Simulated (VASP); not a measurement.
# LaBi2ClO4 in VASP: a series of runs

The runs below take LaBi2ClO4 through single point, relaxation of cell and atoms, with PBEsol, PBEsol+U.

Everything below comes from runs of VASP 6.6.1. Logs are shortened: lines on timing, memory, paths and dates and some standing lists are left out, and cuts for length are marked.

## Step 1: The cell of the first run

The typed cell holds 8 atoms: a = 3.989 Å, b = 3.989 Å, c = 9.333 Å, α = 90.00°, β = 90.00°, γ = 90.00°.

## Step 2: Single point, PBEsol (atoms moved at random)

INCAR

```
SYSTEM = LaBi2ClO4
PREC = Accurate ; ENCUT = 520
EDIFF = 1E-7 ; ISMEAR = -1
SIGMA = 0.05 ; LREAL = .False.
LASPH = .True. ; NELM = 100
ALGO = Normal ; ISIF = 2
LWAVE = .False. ; LCHARG = .False.
GGA = PS ; NBANDS = 46
```

KPOINTS

```
Automatic mesh
0
Gamma
  7 7 3
  0 0 0
```

POSCAR

```
LaBi2ClO4
1.0
    3.9888970000      0.0000000000      0.0000000000
    0.0000000000      3.9888970000      0.0000000000
    0.0000000000      0.0000000000      9.3331850000
Bi La Cl O
2 1 1 4
Direct
    0.4963670000      0.4964200000      0.7211090000
    0.5097430000      0.4926960000      0.2805930000
   -0.0124650000     -0.0003340000      0.0014480000
   -0.0004420000     -0.0010710000      0.5024840000
    0.4923760000     -0.0033140000      0.8399060000
    0.5029360000      0.0013210000      0.1627210000
   -0.0036320000      0.5004470000      0.8402830000
    0.0046750000      0.4840730000      0.1576680000
```

Potentials or basis: VASP PAW PBE potentials, release 64 (Bi_d, La, Cl, O).

Launch:

```bash
cat potpaw_PBE.64/Bi_d/POTCAR potpaw_PBE.64/La/POTCAR potpaw_PBE.64/Cl/POTCAR potpaw_PBE.64/O/POTCAR > POTCAR
mpirun -np 1 vasp_std > vasp.out
```

OUTCAR:

```text
SYSTEM = LaBi2ClO4
   PREC = Accurate
   ENCUT = 520
   EDIFF = 1E-7
   ISMEAR = -1
   LREAL = .False.
   LASPH = .True.
   NELM = 100
   ISIF = 2
   GGA = PS

 ion  position               nearest neighbor table
   1  0.496  0.496  0.721-   5 2.28   5 2.28   7 2.28   7 2.28
   2  0.510  0.493  0.281-   6 2.25   8 2.28   6 2.31   8 2.32   3 3.78
   3  0.988  1.000  0.001-   8 2.42   6 2.45   5 2.48   7 2.50   7 2.50   5 2.52   8 2.52   6 2.55
                             2 3.78
   4  1.000  0.999  0.502-
   5  0.492  0.997  0.840-   1 2.28   1 2.28   3 2.48   3 2.52
   6  0.503  0.001  0.163-   2 2.25   2 2.31   3 2.45   3 2.55
   7  0.996  0.500  0.840-   1 2.28   1 2.28   3 2.50   3 2.50
   8  0.005  0.484  0.158-   2 2.28   2 2.32   3 2.42   3 2.52

  LATTYP: Found a simple tetragonal cell.
 ALAT       =     3.9888970000
 C/A-ratio  =     2.3397909247

  Lattice vectors:

 A1 = (   3.9888970000,   0.0000000000,   0.0000000000)
 A2 = (   0.0000000000,   3.9888970000,   0.0000000000)
 A3 = (   0.0000000000,   0.0000000000,   9.3331850000)

Analysis of symmetry for initial positions (statically):
=====================================================================
 Subroutine PRICEL returns:
 Original cell was already a primitive cell.

 Routine SETGRP: Setting up the symmetry group for a
 simple tetragonal supercell.

 Subroutine GETGRP returns: Found  1 space group operations
 (whereof  1 operations were pure point group operations)
 out of a pool of 16 trial point group operations.

The static configuration has the point symmetry C_1 .

Analysis of symmetry for dynamics (positions and initial velocities):
=====================================================================
 Subroutine PRICEL returns:
 Original cell was already a primitive cell.

 Routine SETGRP: Setting up the symmetry group for a
 simple tetragonal supercell.

 Subroutine GETGRP returns: Found  1 space group operations
 (whereof  1 operations were pure point group operations)
 out of a pool of 16 trial point group operations.

The dynamic configuration has the point symmetry C_1 .

 Subroutine INISYM returns: Found  1 space group operations
 (whereof  1 operations are pure point group operations),
 and found     1 'primitive' translations

----------------------------------------------------------------------------------------

                                     Primitive cell

  volume of cell :     148.5031

[... 106 lines left out ...]
   ISIF   =      2    stress and relaxation
   ISYM   =      2    0-nonsym 1-usesym 2-fastsym
   POTIM  = 0.5000    time-step for ionic-motion
   TEBEG  =    0.0;   TEEND  =   0.0 temperature during run
   PSTRESS=    0.0 pullay stress
   NELECT =      72.0000    total number of electrons
   NUPDOWN=      -1.0000    fix difference up-down
   EMIN   =  10.00;   EMAX   =-10.00  energy-range for DOS
   EFERMI =   0.00;   METHOD = LEGACY
   ISMEAR =    -1;   SIGMA  =   0.05  broadening in eV -4-tet -1-fermi 0-gaus
   EFERMI_NEDOS =   21; number of points for ismear=-14 and -15
   IALGO  =     38    algorithm
   IMIX   =      4    mixing-type and parameters
     AMIX     =   0.40;   BMIX     =  1.00
     AMIX_MAG =   1.60;   BMIX_MAG =  1.00
  volume/ion in A,a.u.               =      18.56       125.27
  Fermi-wavevector in a.u.,A,eV,Ry     =   1.286097  2.430371 22.504665  1.654046
  Thomas-Fermi vector in A             =   2.418192
   LORBIT       =      0    0 simple, 1 ext, 2 COOP (PROOUT), +10 PAW based schemes
   GGA     = PS    functional components
   LHFCALC =     F    Hartree Fock is set to
   AEXX    =    0.0000 exact exchange contribution
   IVDW    =     0    specifies the selected vdW correction
   LEPSILON=     F    determine dielectric tensor
   LRPA    =     F    only Hartree local field effects (RPA)
 non-spin polarized calculation
  energy-cutoff  :      520.00
  volume of cell :      148.50
 maximum number of plane-waves:      4039
 NGX is ok and might be reduce to    30
   NGX = 15   NGY = 15   NGZ = 35

 number of electron      71.9999992 magnetization

 Free energy of the ion-electron system (eV)
  ---------------------------------------------------
  ext. energy  EPLUGINS =         0.00000000
  ---------------------------------------------------
  free energy    TOTEN  =       -52.97036783 eV

  energy without entropy =      -52.97036759  energy(sigma->0) =      -52.97036771

 E-fermi :   5.0566     XC(G=0): -10.2064

 val. band max:        4.3440584851   @ k =   0.0000   0.4286   0.3333
 cond. band min:       5.6228747816   @ k =   0.0000   0.0000   0.0000
 fundamental gap:      1.2788162964
 Fermi energy:         5.0566055797

 k-point     1 :       0.0000    0.0000    0.0000
  band No.  band energies     occupation
      1     -24.8900      2.00000
      2     -17.5085      2.00000
      3     -17.4391      2.00000
      4     -17.4168      2.00000
      5     -17.4090      2.00000
      6     -17.3945      2.00000
[... 1165 lines left out ...]
     45      10.2195      0.00000
     46      10.2528      0.00000

 [... further k-points ...]

------------------------ aborting loop because EDIFF is reached ----------------------------------------

  FORCE on cell =-STRESS in cart. coord.  units (eV):
  Direction    XX          YY          ZZ          XY          YZ          ZX
  --------------------------------------------------------------------------------------
  -------------------------------------------------------------------------------------
  Total       -4.4671188     -3.9217888     -3.8822140      0.0167852      0.4283096     -0.3430376
  in kB      -48.1950642    -42.3115824    -41.8846161      0.1810932      4.6209671     -3.7009803
  external PRESSURE =     -44.1304209 kB  Pullay stress =       0.0000000 kB

 VOLUME and BASIS-vectors are now :
 -----------------------------------------------------------------------------
  energy-cutoff  :      520.00
  volume of cell :      148.50
      direct lattice vectors                 reciprocal lattice vectors
     3.988897000  0.000000000  0.000000000     0.250695869  0.000000000  0.000000000
     0.000000000  3.988897000  0.000000000     0.000000000  0.250695869  0.000000000
     0.000000000  0.000000000  9.333185000     0.000000000  0.000000000  0.107144560

 POSITION                                       TOTAL-FORCE (eV/Angst)
 -----------------------------------------------------------------------------------
      1.97996      1.98017      6.73024        -0.038683      0.016943      0.662084
      2.03331      1.96531      2.61883        -0.081368      0.035984     -0.706223
      3.93918      3.98756      0.01351         0.323861     -0.190692     -0.259012
      3.98713      3.98462      4.68978        -0.013544      0.012485     -0.064923
      1.96404      3.97568      7.83900         0.046582      0.051933     -0.256103
      2.00616      0.00527      1.51871        -0.121015     -0.271544      0.328425
      3.97441      1.99623      7.84252        -0.073854     -0.103916     -0.339819
      0.01865      1.93092      1.47154        -0.041979      0.448807      0.635571
 -----------------------------------------------------------------------------------
    total drift:                                0.000937      0.000707     -0.001185

  FREE ENERGIE OF THE ION-ELECTRON SYSTEM (eV)
  ---------------------------------------------------
  free  energy   TOTEN  =       -52.9703678325 eV

  energy  without entropy=      -52.9703675890  energy(sigma->0) =      -52.97036771
```

OSZICAR:

```text
N       E                     dE             d eps       ncg     rms          rms(c)
DAV:   1     0.925829726980E+03    0.92583E+03   -0.33164E+04  7168   0.216E+03
DAV:   2     0.152007608932E+03   -0.77382E+03   -0.71896E+03  7270   0.524E+02
DAV:   3    -0.423931825175E+02   -0.19440E+03   -0.18072E+03  9010   0.243E+02
[... 12 lines left out ...]
DAV:  16    -0.529703650394E+02   -0.40754E-05   -0.22432E-05 12608   0.229E-02    0.102E-02
DAV:  17    -0.529703672220E+02   -0.21825E-05   -0.85005E-06 10492   0.120E-02    0.675E-03
DAV:  18    -0.529703675460E+02   -0.32405E-06   -0.64194E-06 12024   0.113E-02    0.338E-03
DAV:  19    -0.529703677814E+02   -0.23537E-06   -0.25387E-06  9892   0.633E-03    0.154E-03
DAV:  20    -0.529703678325E+02   -0.51099E-07   -0.43604E-07  8664   0.291E-03
   1 F= -.52970368E+02 E0= -.52970368E+02  d E =-.243517E-06
```

stdout:

```text
POSCAR found type information on POSCAR BiLaClO
 POSCAR found :  4 types and       8 ions
 scaLAPACK will be used
 -----------------------------------------------------------------------------
|                                                                             |
|                                                                             |
|     You enforced a specific xc type in the INCAR file but a different       |
|     I HOPE YOU KNOW WHAT YOU ARE DOING!                                     |
|                                                                             |
 -----------------------------------------------------------------------------

 LDA part: xc-table for (Slater+PW92), standard interpolation
 POSCAR, INCAR and KPOINTS ok, starting setup
 FFT: planning ... GRIDC
 FFT: planning ... GRID_SOFT
 FFT: planning ... GRID
 WAVECAR not read
 entering main loop
```

Wall time 9.5 min (1 thread of AMD EPYC 7R13 (Zen 3), shared host); peak memory 0.56 GiB.

Results:

* Free energy: -52.9704 eV
* Pressure: -4.4 GPa
* Largest force: 0.779 eV/Å
* Band gap on the k mesh: 1.28 eV (least direct gap 1.44 eV)

Forces in eV/Å, atoms in the order of the input:
```
Bi  -0.039  0.017  0.662
Bi  -0.081  0.036 -0.706
La   0.324 -0.191 -0.259
Cl  -0.014  0.012 -0.065
O    0.047  0.052 -0.256
O   -0.121 -0.272  0.328
O   -0.074 -0.104 -0.340
O   -0.042  0.449  0.636
```

Levels at points of the mesh, in eV from the valence-band top:
```csv
k point,band 33,band 34,band 35,band 36,band 37,band 38,band 39,band 40
"(0.00, 0.00, 0.00)",-0.75,-0.27,-0.22,-0.16,1.28,3.54,5.50,5.60
```

Caveat: the cell differs from its parent crystal (atoms moved at random); the cell stands under tension; the PAW data sets were made with another functional, which shifts forces and pressure a little; spin-orbit coupling is left out, which moves the levels of the heavy elements. A k mesh can miss the band edges.

## Step 3: Relaxation of cell and atoms, PBEsol+U

INCAR

```
PREC     = Accurate       # precision mode
ENCUT    = 600            # plane-wave cutoff, eV
EDIFF    = 1E-7           # SCF threshold, eV
ISMEAR   = -1             # smearing method
SIGMA    = 0.05           # smearing width, eV
LREAL    = F              # projectors in reciprocal space
LASPH    = T              # aspherical terms in the spheres
NELM     = 150            # most SCF steps
ALGO     = Normal         # electronic algorithm
ISIF     = 3              # what is computed and relaxed
LWAVE    = F              # write WAVECAR
LCHARG   = F              # write CHGCAR
LMAXMIX  = 6              # l up to which the mixer works
LDAU     = T              # DFT+U
LDAUTYPE = 2            
LDAUL    = -1 3 -1 -1     # shell
LDAUU    = 0 2 0 0        # U, eV
LDAUJ    = 0 0 0 0      
LDAUPRINT= 1            
GGA      = PS             # functional
IBRION   = 2              # ionic algorithm
NSW      = 60             # ionic steps
EDIFFG   = -0.01          # ionic threshold
```

KPOINTS

```
regular mesh
0
Gamma
  7 7 3
```

POSCAR

```
LaBi2ClO4
1.0
    3.9888970000      0.0000000000      0.0000000000
    0.0000000000      3.9888970000      0.0000000000
    0.0000000000      0.0000000000      9.3331850000
Bi La Cl O
2 1 1 4
Direct
    0.5000000000      0.5000000000      0.7216230000
    0.5000000000      0.5000000000      0.2783770000
    0.0000000000      0.0000000000      0.0000000000
    0.0000000000      0.0000000000      0.5000000000
    0.5000000000      0.0000000000      0.8383440000
    0.5000000000      0.0000000000      0.1616560000
    0.0000000000      0.5000000000      0.8383440000
    0.0000000000      0.5000000000      0.1616560000
```

Potentials or basis: VASP PAW PBE potentials, release 64 (Bi_d, La, Cl, O).

Launch:

```bash
cat potpaw_PBE.64/Bi_d/POTCAR potpaw_PBE.64/La/POTCAR potpaw_PBE.64/Cl/POTCAR potpaw_PBE.64/O/POTCAR > POTCAR
mpirun -np 1 vasp_std > vasp.out
```

OUTCAR:

```text
PREC = Accurate
   ENCUT = 600
   EDIFF = 1E-7
   ISMEAR = -1
   LREAL = F
   LASPH = T
   NELM = 150
   ISIF = 3
   GGA = PS
   IBRION = 2
   NSW = 60
   EDIFFG = -0.01

 ion  position               nearest neighbor table
   1  0.500  0.500  0.722-   5 2.27   7 2.27   5 2.27   7 2.27
   2  0.500  0.500  0.278-   6 2.27   8 2.27   6 2.27   8 2.27
   3  0.000  0.000  0.000-   5 2.50   6 2.50   7 2.50   8 2.50   7 2.50   8 2.50   5 2.50   6 2.50

   4  0.000  0.000  0.500-
   5  0.500  0.000  0.838-   1 2.27   1 2.27   3 2.50   3 2.50
   6  0.500  0.000  0.162-   2 2.27   2 2.27   3 2.50   3 2.50
   7  0.000  0.500  0.838-   1 2.27   1 2.27   3 2.50   3 2.50
   8  0.000  0.500  0.162-   2 2.27   2 2.27   3 2.50   3 2.50

  LATTYP: Found a simple tetragonal cell.
 ALAT       =     3.9888970000
 C/A-ratio  =     2.3397909247

  Lattice vectors:

 A1 = (   3.9888970000,   0.0000000000,   0.0000000000)
 A2 = (   0.0000000000,   3.9888970000,   0.0000000000)
[... 431 lines left out ...]
  o =  0.0134  v =  0.0000  0.0000  0.0000  0.0000  0.0000  0.0000  0.0000  0.0000  0.0000  0.0000  1.0000 -0.0000  0.0000  0.0000      0.0000  0.0000  0.0000  0.0000  0.0000  0.0000  0.0000  0.0000  0.0000  0.0000  0.0000  0.0000  0.0000  0.0000
  o =  0.0163  v =  0.0000  0.0000  0.0000  0.0000  0.0000  0.0000  0.0000  0.0015  0.0000 -0.0021 -0.0000 -0.8193  0.0000 -0.5733      0.0000  0.0000  0.0000  0.0000  0.0000  0.0000  0.0000  0.0000  0.0000  0.0000  0.0000  0.0000  0.0000  0.0000
  o =  0.0163  v =  0.0015  0.0000 -0.0021 -0.0000 -0.8193  0.0000 -0.5733  0.0000  0.0000  0.0000  0.0000  0.0000  0.0000  0.0000      0.0000  0.0000  0.0000  0.0000  0.0000  0.0000  0.0000  0.0000  0.0000  0.0000  0.0000  0.0000  0.0000  0.0000
  o =  0.0163  v =  0.5733 -0.0000 -0.8193 -0.0000  0.0021 -0.0000  0.0015  0.0000  0.0000  0.0000  0.0000  0.0000  0.0000  0.0000      0.0000  0.0000  0.0000  0.0000  0.0000  0.0000  0.0000  0.0000  0.0000  0.0000  0.0000  0.0000  0.0000  0.0000
  o =  0.0163  v =  0.0000  0.0000  0.0000  0.0000  0.0000  0.0000  0.0000  0.5733 -0.0000 -0.8193 -0.0000  0.0021 -0.0000  0.0015      0.0000  0.0000  0.0000  0.0000  0.0000  0.0000  0.0000  0.0000  0.0000  0.0000  0.0000  0.0000  0.0000  0.0000
  o =  0.0415  v =  0.0000  0.0000  0.0000  0.0000  0.0000  0.0000  0.0000 -0.0000  0.0000 -0.0000 -0.0000  0.0000  1.0000  0.0000      0.0000  0.0000  0.0000  0.0000  0.0000  0.0000  0.0000  0.0000  0.0000  0.0000  0.0000  0.0000  0.0000  0.0000
  o =  0.0415  v = -0.0000  0.0000 -0.0000 -0.0000  0.0000  1.0000  0.0000  0.0000  0.0000  0.0000  0.0000  0.0000  0.0000  0.0000      0.0000  0.0000  0.0000  0.0000  0.0000  0.0000  0.0000  0.0000  0.0000  0.0000  0.0000  0.0000  0.0000  0.0000

--------------------------------------- Ionic step       14  -------------------------------------------

 number of electron      71.9999979 magnetization

 Free energy of the ion-electron system (eV)
  ---------------------------------------------------
  ext. energy  EPLUGINS =         0.00000000
  ---------------------------------------------------
  free energy    TOTEN  =       -52.91568316 eV

  energy without entropy =      -52.91568268  energy(sigma->0) =      -52.91568292

 E-fermi :   5.7316     XC(G=0): -10.5399

 val. band max:        5.0767052741   @ k =   0.4286   0.0000   0.3333
 cond. band min:       6.2592105380   @ k =   0.0000   0.0000   0.0000
 fundamental gap:      1.1825052639
 Fermi energy:         5.7316243762

 k-point     1 :       0.0000    0.0000    0.0000
  band No.  band energies     occupation
      1     -24.3981      2.00000
      2     -16.6802      2.00000
      3     -16.6772      2.00000
      4     -16.5767      2.00000
      5     -16.5498      2.00000
      6     -16.5433      2.00000
[... 944 lines left out ...]
  FREE ENERGIE OF THE ION-ELECTRON SYSTEM (eV)
  ---------------------------------------------------
  free  energy   TOTEN  =       -52.9156831615 eV

  energy  without entropy=      -52.9156826812  energy(sigma->0) =      -52.91568292

 reached required accuracy - stopping structural energy minimisation
```

OSZICAR:

```text
N       E                     dE             d eps       ncg     rms          rms(c)
DAV:   1     0.984057444086E+03    0.98406E+03   -0.36458E+04  1824   0.252E+03
DAV:   2     0.186774739437E+03   -0.79728E+03   -0.76002E+03  1816   0.573E+02
DAV:   3    -0.296276137240E+02   -0.21640E+03   -0.20461E+03  2290   0.266E+02
DAV:   4    -0.608009386143E+02   -0.31173E+02   -0.30997E+02  2737   0.104E+02
[... 162 lines left out ...]
DAV:   3    -0.529156842911E+02    0.28882E-05   -0.13099E-05  2776   0.315E-02    0.585E-03
DAV:   4    -0.529156834788E+02    0.81226E-06   -0.41529E-06  3240   0.184E-02    0.255E-03
DAV:   5    -0.529156833289E+02    0.14998E-06   -0.64377E-07  2139   0.605E-03    0.139E-03
DAV:   6    -0.529156832015E+02    0.12738E-06   -0.14779E-07  1416   0.370E-03    0.429E-04
DAV:   7    -0.529156831615E+02    0.39981E-07   -0.55581E-08  1030   0.311E-03
  14 F= -.52915683E+02 E0= -.52915683E+02  d E =-.105354E-03
```

It took 18 min on 1 thread of AMD EPYC 9R45 (Zen 5), shared host; peak memory 0.35 GiB.

What came out:

```
Free energy                           : -52.9157 eV
Relaxed volume                        : 17.46 Å³/atom
Relaxed cell                          : a = 3.938 Å, b = 3.938 Å, c = 9.007 Å, α = 90.00°, β = 90.00°, γ = 90.00°
Space group after relaxing (to 0.1 Å) : P4/mmm (No. 123)
Energy gained by relaxing             : 12.7 meV/atom
Ionic steps                           : 14
Pressure after relaxing               : 0.0 GPa
Largest force after relaxing          : 0.008 eV/Å
Band gap on the k mesh                : 1.18 eV (least direct gap 1.47 eV)
```

Forces in eV/Å, atoms in the order of the input:
```
Bi   0.000  0.000 -0.006
Bi   0.000  0.000  0.006
La   0.000  0.000  0.000
Cl   0.000  0.000  0.000
O    0.000  0.000  0.008
O    0.000  0.000 -0.008
O    0.000  0.000  0.008
O    0.000  0.000 -0.008
```

Step by step:
```tsv
step	energy change (eV)	largest force (eV/Å)	pressure (GPa)	volume (Å³)
1	0.0000	0.2679	-3.70	148.50
2	-0.0020	1.0220	3.77	139.47
3	-0.0591	0.3533	-0.17	143.84
4	-0.0690	0.2084	-0.07	143.05
5	-0.0766	0.2797	0.17	141.50
6	-0.0832	0.2407	0.16	141.18
7	-0.0968	0.1246	0.17	140.22
8	-0.0955	0.1040	0.27	138.29
9	-0.1010	0.0385	0.21	139.33
10	-0.1010	0.0385	0.21	139.29
11	-0.1016	0.0345	-0.09	139.74
12	-0.1016	0.0340	-0.10	139.75
13	-0.1017	0.0176	0.02	139.67
14	-0.1017	0.0077	0.00	139.69
```

Final structure:
```
Bi La Cl O
1.0
     3.93814    0.00000    0.00000
     0.00000    3.93814    0.00000
     0.00000    0.00000    9.00676
Bi La Cl O
2 1 1 4
Direct
  0.50000 0.50000 0.71244
  0.50000 0.50000 0.28756
  0.00000 0.00000 0.00000
  0.00000 0.00000 0.50000
  0.50000 0.00000 0.83220
  0.50000 0.00000 0.16780
  0.00000 0.50000 0.83220
  0.00000 0.50000 0.16780
```

Eigenvalues of the final occupation matrices:
| site | spin | trace | eigenvalues |
| --- | --- | --- | --- |
| site 3 f | 1 | 0.11 | 0.01 0.01 0.01 0.01 0.02 0.02 0.04 |
| site 3 f | 2 | 0.11 | 0.01 0.01 0.01 0.01 0.02 0.02 0.04 |

Caveat: the PAW data sets were made with another functional, which shifts forces and pressure a little; spin-orbit coupling is left out, which moves the levels of the heavy elements. A k mesh can miss the band edges.

[end of part 1 of 3]
